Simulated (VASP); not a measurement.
# Hf7NO16 (a cell with a defect) in VASP: notebook, part 2 of 2

VASP 6.6.1.

### 3 Single point, PBE

INCAR

```
SYSTEM = Hf7NO16
PREC = Accurate
ENCUT = 520
EDIFF = 1E-6
ISMEAR = -1
SIGMA = 0.01
LREAL = .False.
LASPH = .True.
NELM = 120
ALGO = Normal
ISIF = 2
LWAVE = .False.
LCHARG = .False.
GGA = PE
NBANDS = 104
NELECT = 172.0
GGA_COMPAT = .False.
```

KPOINTS

```
Automatic mesh
0
Gamma
  2 2 2
  0.5 0.5 0.5
```

POSCAR

```
Hf7NO16
1.0
   -0.8929106187      5.2124939765      5.2775973300
    4.2687115496      0.0000000000      5.2725637241
    5.1616221682      5.2124939765     -0.0050336059
Hf N O
7 1 16
Direct
    0.4364560510      0.2662154147      0.0280089825
    0.9320482885      0.7893518205      0.5174845005
    0.0054745283      0.7807137708      0.9516921605
    0.5009837647      0.2903472599      0.4279069072
    0.0721496599      0.2064555695      0.4941061787
    0.5429955396      0.7508616295      0.9716720823
    0.9785079489      0.2336509791      0.0532246458
    0.5807835795      0.5836987794      0.5670631230
    0.1072528820      0.8519790284      0.6213053697
    0.6486712203      0.3169205698      0.1061175795
    0.0889923281      0.4229724785      0.1356711181
    0.6149307010      0.9526261697      0.6382538712
    0.3479741380      0.6424515204      0.9338871105
    0.8757501437      0.1643567209      0.3828885518
    0.3815099073      0.1173171324      0.3477115968
    0.8788975108      0.5854915618      0.8581948230
    0.3015143859      0.0621473658      0.0109528568
    0.7755899548      0.5351640073      0.5357146553
    0.0286856429      0.1293610189      0.8053829846
    0.5409556399      0.6099295739      0.2784402658
    0.1796929280      0.4622125474      0.4916986500
    0.6924876663      0.9696952541      0.9719950802
    0.5389062494      0.3832172197      0.6664886886
    0.9649694664      0.8735843301      0.2034254573
```

Potentials or basis: VASP PAW PBE potentials, release 64 (Hf_pv, N, O).

Started as:

```bash
> cat potpaw_PBE.64/Hf_pv/POTCAR potpaw_PBE.64/N/POTCAR potpaw_PBE.64/O/POTCAR > POTCAR
> mpirun -np 1 vasp_std > vasp.out
```

OUTCAR:

```text
SYSTEM = Hf7NO16
   PREC = Accurate
   ENCUT = 520
   EDIFF = 1E-6
   ISMEAR = -1
   LREAL = .False.
   LASPH = .True.
   NELM = 120
   ISIF = 2
   GGA = PE
   NELECT = 172.0

 ion  position               nearest neighbor table
   1  0.436  0.266  0.028-  15 2.05  22 2.08  10 2.10  17 2.13  13 2.16  11 2.22  23 2.30   4 3.24
                             6 3.38   5 3.38   7 3.46   3 3.46   6 3.55
   2  0.932  0.789  0.517-   9 2.03  24 2.05  12 2.07  21 2.14  14 2.17  16 2.23  18 2.44   5 3.37
                             6 3.41   3 3.42   7 3.43   4 3.43   5 3.65
   3  0.005  0.781  0.952-  22 2.04  24 2.07  11 2.11   9 2.12  19 2.18  13 2.24  16 2.38   5 3.36
                             7 3.37   2 3.42   1 3.46   6 3.50   7 3.54
   4  0.501  0.290  0.428-  20 2.06  21 2.06  12 2.11  10 2.12  15 2.13  23 2.26  14 2.43   1 3.24
                             5 3.32   2 3.43   6 3.45   7 3.46
   5  0.072  0.206  0.494-  15 2.02  19 2.02   9 2.08  14 2.12  21 2.22  18 2.31  11 2.36   4 3.32
                             3 3.36   2 3.37   1 3.38   7 3.49   2 3.65
   6  0.543  0.751  0.972-  20 2.02  13 2.07  17 2.07  16 2.17  12 2.19  22 2.24  10 2.48   1 3.38
                             2 3.41   4 3.45   7 3.49   3 3.50   1 3.55
   7  0.979  0.234  0.053-  19 2.07  17 2.08  14 2.11  16 2.11  10 2.15  11 2.19  24 2.23   3 3.37
                             2 3.43   1 3.46   4 3.46   6 3.49   5 3.49   3 3.54
   8  0.581  0.584  0.567-  18 1.27  23 1.35
   9  0.107  0.852  0.621-   2 2.03   5 2.08   3 2.12
  10  0.649  0.317  0.106-   1 2.10   4 2.12   7 2.15   6 2.48
  11  0.089  0.423  0.136-   3 2.11   7 2.19   1 2.22   5 2.36
  12  0.615  0.953  0.638-   2 2.07   4 2.11   6 2.19
  13  0.348  0.642  0.934-   6 2.07   1 2.16   3 2.24
  14  0.876  0.164  0.383-   7 2.11   5 2.12   2 2.17   4 2.43
  15  0.382  0.117  0.348-   5 2.02   1 2.05   4 2.13
  16  0.879  0.585  0.858-   7 2.11   6 2.17   2 2.23   3 2.38
  17  0.302  0.062  0.011-   6 2.07   7 2.08   1 2.13
  18  0.776  0.535  0.536-   8 1.27   5 2.31   2 2.44
  19  0.029  0.129  0.805-   5 2.02   7 2.07   3 2.18
  20  0.541  0.610  0.278-   6 2.02   4 2.06
  21  0.180  0.462  0.492-   4 2.06   2 2.14   5 2.22
  22  0.692  0.970  0.972-   3 2.04   1 2.08   6 2.24
  23  0.539  0.383  0.666-   8 1.35   4 2.26   1 2.30
  24  0.965  0.874  0.203-   2 2.05   3 2.07   7 2.23

  LATTYP: Found a base centered monoclinic cell.
 ALAT       =    10.3232492453
 B/A-ratio  =     1.0098552990
 C/A-ratio  =     0.6571515134
 COS(beta)  =    -0.6284796799

  Lattice vectors:

 A1 = (  -5.1616221683,   5.2124939765,   0.0050336059)
 A2 = (  -5.1616221682,  -5.2124939765,   0.0050336059)
 A3 = (   4.2687115496,   0.0000000000,   5.2725637241)

Analysis of symmetry for initial positions (statically):
=====================================================================
 Subroutine PRICEL returns:
 Original cell was already a primitive cell.

 Routine SETGRP: Setting up the symmetry group for a
 base centered monoclinic supercell.

 Subroutine GETGRP returns: Found  1 space group operations
 (whereof  1 operations were pure point group operations)
 out of a pool of  4 trial point group operations.

The static configuration has the point symmetry C_1 .

Analysis of symmetry for dynamics (positions and initial velocities):
=====================================================================
 Subroutine PRICEL returns:
 Original cell was already a primitive cell.

 Routine SETGRP: Setting up the symmetry group for a
 base centered monoclinic supercell.

 Subroutine GETGRP returns: Found  1 space group operations
 (whereof  1 operations were pure point group operations)
[... 107 lines left out ...]
  0.250000 -0.250000  0.250000      2.000000
  0.500000  0.250000  0.500000      2.000000
 -0.250000 -0.250000  0.250000      2.000000
  0.500000  0.250000  0.000000      2.000000
   k-points           NKPTS =      8   k-points in BZ     NKDIM =      8   number of bands    NBANDS=    104
   number of dos      NEDOS =    301   number of ions     NIONS =     24
   total plane-waves  NPLWV = 156800
   dimension x,y,z NGX =    56 NGY =   50 NGZ =   56
   dimension x,y,z NGXF=   112 NGYF=  100 NGZF=  112
   ions per type =               7   1  16
   NGX,Y,Z   is equivalent  to a cutoff of  12.46, 12.25, 12.69 a.u.
   NGXF,Y,Z  is equivalent  to a cutoff of  24.92, 24.51, 25.38 a.u.
 SYSTEM =  Hf7NO16
   PREC   = accura    normal or accurate (medium, high low for compatibility)
   ISTART =      0    job   : 0-new  1-cont  2-samecut
   ICHARG =      2    charge: 1-file 2-atom 10-const
   ISPIN  =      1    spin polarized calculation?
   LNONCOLLINEAR =      F non collinear calculations
   LSORBIT =      F    spin-orbit coupling
   LASPH  =      T    aspherical Exc in radial PAW
   ENCUT  =  520.0 eV  38.22 Ry    6.18 a.u.  13.89 12.61 13.64*2*pi/ulx,y,z
   NELM   =    120;   NELMIN=  2; NELMDL= -5     # of ELM steps
   EDIFF  = 0.1E-05   stopping-criterion for ELM
   LREAL  =      F    real-space projection
   EDIFFG = 0.1E-04   stopping-criterion for IOM
   NSW    =      0    number of steps for IOM
[... 5 lines left out ...]
   TEBEG  =    0.0;   TEEND  =   0.0 temperature during run
   PSTRESS=    0.0 pullay stress
   NELECT =     172.0000    total number of electrons
   NUPDOWN=      -1.0000    fix difference up-down
   EMIN   =  10.00;   EMAX   =-10.00  energy-range for DOS
   EFERMI =   0.00;   METHOD = LEGACY
   ISMEAR =    -1;   SIGMA  =   0.01  broadening in eV -4-tet -1-fermi 0-gaus
   EFERMI_NEDOS =   21; number of points for ismear=-14 and -15
   IALGO  =     38    algorithm
   IMIX   =      4    mixing-type and parameters
     AMIX     =   0.40;   BMIX     =  1.00
     AMIX_MAG =   1.60;   BMIX_MAG =  1.00
  volume/ion in A,a.u.               =      11.83        79.84
  Fermi-wavevector in a.u.,A,eV,Ry     =   1.385188  2.617627 26.106138  1.918747
  Thomas-Fermi vector in A             =   2.509622
   LORBIT       =      0    0 simple, 1 ext, 2 COOP (PROOUT), +10 PAW based schemes
   GGA     = PE    functional components
   LHFCALC =     F    Hartree Fock is set to
   AEXX    =    0.0000 exact exchange contribution
   IVDW    =     0    specifies the selected vdW correction
   LEPSILON=     F    determine dielectric tensor
   LRPA    =     F    only Hartree local field effects (RPA)
 non-spin polarized calculation
  energy-cutoff  :      520.00
  volume of cell :      283.94
 maximum number of plane-waves:      7658
   NGX = 27   NGY = 25   NGZ = 27

 number of electron     171.9999996 magnetization

 Free energy of the ion-electron system (eV)
  ---------------------------------------------------
  ext. energy  EPLUGINS =         0.00000000
  ---------------------------------------------------
  free energy    TOTEN  =      -225.73180929 eV

  energy without entropy =     -225.73180929  energy(sigma->0) =     -225.73180929

 E-fermi :   2.9718     XC(G=0): -11.0503

 val. band max:        2.7196542727   @ k =   0.5000   0.2500   0.0000
 cond. band min:       4.5250411226   @ k =  -0.2500  -0.2500   0.2500
 fundamental gap:      1.8053868499
 Fermi energy:         2.9717505977

 k-point     1 :       0.2500    0.2500    0.2500
  band No.  band energies     occupation
      1     -27.3011      2.00000
      2     -27.1952      2.00000
      3     -27.1636      2.00000
      4     -27.1484      2.00000
      5     -27.0437      2.00000
      6     -27.0202      2.00000
[... 797 lines left out ...]
     97       8.4013      0.00000
     98       8.5295      0.00000
 [bands above 98 left out]

------------------------ aborting loop because EDIFF is reached ----------------------------------------

  FORCE on cell =-STRESS in cart. coord.  units (eV):
  Direction    XX          YY          ZZ          XY          YZ          ZX
  --------------------------------------------------------------------------------------
  -------------------------------------------------------------------------------------
  Total       11.9543467      4.4300132      8.3404693      3.1087550      0.7247871      0.5612667
  in kB       67.4543661     24.9970775     47.0624691     17.5416611      4.0897302      3.1670396
  external PRESSURE =      46.5046376 kB  Pullay stress =       0.0000000 kB

 VOLUME and BASIS-vectors are now :
 -----------------------------------------------------------------------------
  energy-cutoff  :      520.00
  volume of cell :      283.94
      direct lattice vectors                 reciprocal lattice vectors
    -0.892910619  5.212493977  5.277597330    -0.096792351  0.095923372  0.078363895
     4.268711550  0.000000000  5.272563724     0.096977163 -0.095923372  0.111147536
     5.161622168  5.212493977 -0.005033606     0.096792351  0.095923372 -0.078363895

 POSITION                                       TOTAL-FORCE (eV/Angst)
 -----------------------------------------------------------------------------------
      0.89125      2.42102      3.70694        -0.127169      0.107234      0.128808
      5.20834      7.55568      9.07828        -0.178523     -0.022491     -0.047553
      8.24003      4.98923      4.14047         0.147263     -0.032365      0.397308
      3.00077      4.84184      4.17271        -0.028355      0.201470      0.286606
      3.36727      2.95161      1.46684         0.048298      0.014118      0.168637
      7.73577      7.89520      6.81979         0.162008      0.234357      0.165112
[... 16 lines left out ...]
      4.59481      6.28311      4.86131        -0.115368     -0.044849     -0.360951
      3.91745      6.09025      9.69773         0.012832      0.104007      0.185545
 -----------------------------------------------------------------------------------
    total drift:                                0.001513     -0.000472      0.000713

  FREE ENERGIE OF THE ION-ELECTRON SYSTEM (eV)
  ---------------------------------------------------
  free  energy   TOTEN  =      -225.7318092873 eV

  energy  without entropy=     -225.7318092873  energy(sigma->0) =     -225.73180929
```

It took 10 min on 1 thread of Oxide Virtual Turin-like, shared host; peak memory 0.47 GiB.

What came out:

```yaml
Free_energy: -225.7318 eV
Largest_force: 0.566 eV/Å
```

Forces on the atoms (eV/Å):
```
Hf  -0.127  0.107  0.129
Hf  -0.179 -0.022 -0.048
Hf   0.147 -0.032  0.397
Hf  -0.028  0.201  0.287
Hf   0.048  0.014  0.169
Hf   0.162  0.234  0.165
Hf  -0.178  0.003 -0.319
N    0.263 -0.369 -0.032
O    0.023  0.013  0.009
O   -0.054 -0.117  0.048
O   -0.001  0.013 -0.018
O   -0.131 -0.163 -0.193
O    0.094  0.081 -0.130
O    0.017  0.007 -0.094
O    0.077 -0.048  0.059
O    0.114 -0.025  0.123
O   -0.021 -0.103  0.213
O   -0.286  0.315  0.373
O   -0.035 -0.007 -0.200
O    0.125 -0.174 -0.183
O    0.093 -0.010 -0.219
O   -0.022  0.023 -0.362
O   -0.115 -0.045 -0.361
O    0.013  0.104  0.186
```

Levels at points of the mesh, in eV from the Fermi level:
| k point | band 83 | band 84 | band 85 | band 86 | band 87 | band 88 | band 89 | band 90 |
| --- | --- | --- | --- | --- | --- | --- | --- | --- |
| (0.25, 0.25, 0.25) | -0.93 | -0.79 | -0.52 | -0.29 | 1.60 | 3.83 | 4.15 | 4.29 |

Caveat: the k points lie up to 0.55 Å⁻¹ apart; the cell carries a net charge on a neutralising background, which shifts energy and pressure; the cell is charged against a uniform background, so pressure and absolute levels hang on convention; spin-orbit coupling is left out, which moves the levels of the heavy elements.

### 4 Single point, PBE

INCAR

```
  PREC = Accurate
  ENCUT = 520
  EDIFF = 1E-6
  ISMEAR = -1
  SIGMA = 0.01
  LREAL = F
  LASPH = T
  NELM = 120
  ALGO = Normal
  ISIF = 2
  LWAVE = F
  LCHARG = F
  GGA = PE
  NELECT = 170.0
  NBANDS = 104
  GGA_COMPAT = F
```

KPOINTS is that of step 3.

POSCAR

```
Hf7NO16
1.0
   -0.8929106187      5.2124939765      5.2775973300
    4.2687115496      0.0000000000      5.2725637241
    5.1616221682      5.2124939765     -0.0050336059
Hf N O
7 1 16
Direct
    0.4341478421      0.2710373765      0.0280684994
    0.9500043916      0.7755674757      0.5158196097
    0.0067569448      0.7845873214      0.9493569232
    0.5071481344      0.2526984507      0.4346253061
    0.0751897328      0.2030768702      0.4916014948
    0.5445456660      0.7639892986      0.9387776400
    0.9790348609      0.2319034180      0.0554875375
    0.6115157521      0.5297347521      0.5279917290
    0.1176769351      0.8511339979      0.6126645119
    0.6219474430      0.3741665608      0.1208398801
    0.0894252980      0.4196736891      0.1419273323
    0.6139490847      0.9265524126      0.6312994115
    0.3433591046      0.6511719810      0.9221360537
    0.8584903475      0.1682896032      0.3959823724
    0.3906290857      0.1016614857      0.3465747121
    0.8826148126      0.5900845585      0.8596246501
    0.3033207791      0.0530744509      0.0214934717
    0.7551051763      0.5072751016      0.5929168681
    0.0360415759      0.1320446495      0.8030421465
    0.5965196398      0.6341463832      0.3470717253
    0.1931149365      0.4633559547      0.4751662882
    0.6889186591      0.9872475228      0.9538519452
    0.4874074602      0.4143596441      0.6574318605
    0.9456243845      0.8881713377      0.2049112883
```

Potentials or basis: VASP PAW PBE potentials, release 64 (Hf_pv, N, O).

Started as:

```bash
> cat potpaw_PBE.64/Hf_pv/POTCAR potpaw_PBE.64/N/POTCAR potpaw_PBE.64/O/POTCAR > POTCAR
> mpirun -np 1 vasp_std > vasp.out
```

OUTCAR:

```text
PREC = Accurate
   ENCUT = 520
   EDIFF = 1E-6
   ISMEAR = -1
   LREAL = F
   LASPH = T
   NELM = 120
   ISIF = 2
   GGA = PE
   NELECT = 170.0

 ion  position               nearest neighbor table
   1  0.434  0.271  0.028-  22 2.06  15 2.06  17 2.15  13 2.17  11 2.21  10 2.25  23 2.37   4 3.19
                             5 3.35   6 3.44   3 3.44   7 3.45   6 3.54
   2  0.950  0.776  0.516-   9 2.00  24 2.07  21 2.08  12 2.16  16 2.22  14 2.24  18 2.58   6 3.33
                             5 3.36   4 3.40   3 3.41   7 3.44   5 3.61
   3  0.007  0.785  0.949-  24 2.09  22 2.10   9 2.16  11 2.16  13 2.18  19 2.19  16 2.34   5 3.34
                             7 3.35   2 3.41   1 3.44   6 3.56   7 3.57
   4  0.507  0.253  0.435-  12 2.02  10 2.02  15 2.03  21 2.06  23 2.26  14 2.33  20 2.71   8 2.75
                             1 3.19   5 3.24   2 3.40   7 3.46   6 3.72   6 3.78
   5  0.075  0.203  0.492-  19 2.04  15 2.05   9 2.06  14 2.15  21 2.26  11 2.31  18 2.40   4 3.24
                             3 3.34   1 3.35   2 3.36   7 3.46   2 3.61
   6  0.545  0.764  0.939-  12 1.99  13 2.05  17 2.07  16 2.16  10 2.27  22 2.29  20 2.86   2 3.33
                             1 3.44   1 3.54   3 3.56   7 3.57   4 3.72   4 3.78
   7  0.979  0.232  0.055-  19 2.06  17 2.10  16 2.14  24 2.18  14 2.19  11 2.20  10 2.28   3 3.35
[... 245 lines left out ...]
      6     -26.9375      2.00000
[... 789 lines left out ...]
     96       8.3917      0.00000
     97       8.4677      0.00000
 [bands above 97 left out]

------------------------ aborting loop because EDIFF is reached ----------------------------------------

  FORCE on cell =-STRESS in cart. coord.  units (eV):
  Direction    XX          YY          ZZ          XY          YZ          ZX
  --------------------------------------------------------------------------------------
  -------------------------------------------------------------------------------------
  Total      -10.8878325     -7.4003621    -12.0195861      5.5331575      0.0238984     -0.9588772
  in kB      -61.4363846    -41.7577596    -67.8224901     31.2217505      0.1348504     -5.4106222
  external PRESSURE =     -57.0055448 kB  Pullay stress =       0.0000000 kB

 VOLUME and BASIS-vectors are now :
 -----------------------------------------------------------------------------
  energy-cutoff  :      520.00
  volume of cell :      283.94
      direct lattice vectors                 reciprocal lattice vectors
    -0.892910619  5.212493977  5.277597330    -0.096792351  0.095923372  0.078363895
     4.268711550  0.000000000  5.272563724     0.096977163 -0.095923372  0.111147536
     5.161622168  5.212493977 -0.005033606     0.096792351  0.095923372 -0.078363895

 POSITION                                       TOTAL-FORCE (eV/Angst)
 -----------------------------------------------------------------------------------
      0.91420      2.40930      3.72018         0.045746      0.052252      0.025005
      5.12487      7.64060      9.10037        -0.016112     -0.014962      0.018006
      8.24337      4.98374      4.16767         0.112876      0.043931      0.306674
      2.86923      4.90899      4.00670         0.133151     -0.130104      0.079930
      3.33720      2.95440      1.46508        -0.004627      0.078247      0.104865
      7.62063      7.73181      6.89735         0.259029     -0.075041     -0.018663
[... 16 lines left out ...]
      4.72699      5.96747      4.75377        -0.082920      0.080255     -0.279822
      4.00466      5.99716      9.67253        -0.055854      0.186758      0.123686
 -----------------------------------------------------------------------------------
    total drift:                                0.000724     -0.001564     -0.000613

  FREE ENERGIE OF THE ION-ELECTRON SYSTEM (eV)
  ---------------------------------------------------
  free  energy   TOTEN  =      -232.9852784469 eV

  energy  without entropy=     -232.9852784469  energy(sigma->0) =     -232.98527845
```

stdout:

```text
POSCAR found type information on POSCAR HfN O
 POSCAR found :  3 types and      24 ions
 scaLAPACK will be used
 -----------------------------------------------------------------------------
|                                                                             |
|                                                                             |
|     You have a (more or less) 'large supercell' and for larger cells it     |
|     might be more efficient to use real-space projection operators.         |
|     Therefore, try LREAL= Auto in the INCAR file.                           |
|     Mind: For very accurate calculation, you might also keep the            |
|     reciprocal projection scheme (i.e. LREAL=.FALSE.).                      |
|                                                                             |
 -----------------------------------------------------------------------------

 LDA part: xc-table for (Slater+PW92), standard interpolation
 POSCAR, INCAR and KPOINTS ok, starting setup
 FFT: planning ... GRIDC
 FFT: planning ... GRID_SOFT
 FFT: planning ... GRID
 WAVECAR not read
 entering main loop
 the old and the new charge density differ
 old charge density:   171.00000 new  170.00000
    0.135E+02
```

Wall time 7.7 min (1 thread of Oxide Virtual Turin-like, shared host); peak memory 0.47 GiB.

Results:

| Item | Value |
| --- | --- |
| Free energy | -232.9853 eV |
| Largest force | 0.667 eV/Å |

Forces in eV/Å, atoms in the order of the input:
```
Hf   0.046  0.052  0.025
Hf  -0.016 -0.015  0.018
Hf   0.113  0.044  0.307
Hf   0.133 -0.130  0.080
Hf  -0.005  0.078  0.105
Hf   0.259 -0.075 -0.019
Hf  -0.077 -0.016 -0.153
N    0.139  0.290 -0.118
O    0.052 -0.058  0.003
O   -0.278  0.018  0.024
O   -0.072  0.029 -0.071
O   -0.129  0.081 -0.082
O    0.033  0.078 -0.136
O    0.000  0.014 -0.003
O    0.022 -0.092  0.138
O    0.031 -0.029  0.180
O   -0.009 -0.060  0.154
O   -0.023  0.245  0.229
O   -0.028 -0.091 -0.229
O   -0.127 -0.629  0.183
O    0.050 -0.010 -0.219
O    0.023  0.009 -0.261
O   -0.083  0.080 -0.280
O   -0.056  0.187  0.124
```

Caveat: the k points lie up to 0.55 Å⁻¹ apart; the cell carries a net charge on a neutralising background, which shifts energy and pressure; the cell is charged against a uniform background, so pressure and absolute levels hang on convention; the standard files for N, O and F lose accuracy on very short bonds; spin-orbit coupling is left out, which moves the levels of the heavy elements.
